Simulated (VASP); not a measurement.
**NbRu: equation of state with PBEsol**

NbRu:

```
Ru Nb
1.0
     3.01780    0.00000    0.00000
     0.00000    3.01780    0.00000
     0.00000    0.00000    3.39080
Ru Nb
1 1
Cartesian
  1.5089 1.5089 1.6954
  0.0000 0.0000 3.3908
```

```
Program             : VASP 6.6.1
Task                : equation of state
Functional          : PBEsol
Potentials or basis : VASP PAW PBE potentials, release 64 (Ru_pv, Nb_sv)
Cutoff              : 520 eV
k mesh              : 8 × 8 × 8
Occupations         : fermi-dirac, width 0.05 eV
Spin                : no spin polarisation
```

The equilibrium volume is 15.45 Å³/atom, the bulk modulus at fixed shape and positions is 256 GPa and the pressure derivative of the bulk modulus is 4.4 (rough: it moves with the points fitted).

Energy against volume, from the lowest point:
```tsv
volume (Å³/atom)	energy (meV/atom)
14.823	22.00
15.131	5.49
15.440	0.00
15.749	4.43
16.058	17.75
```

All runs of the series together: 3.5 min on 1 thread of AMD EPYC 9R45 96-Core Processor (Zen 5) (shared host).

Caveat: the cell was scaled at fixed shape and fractional positions, which overstates the stiffness of a crystal with free parameters, most of all of layers and chains; the PAW data sets were made with another functional, which shifts forces and pressure a little.
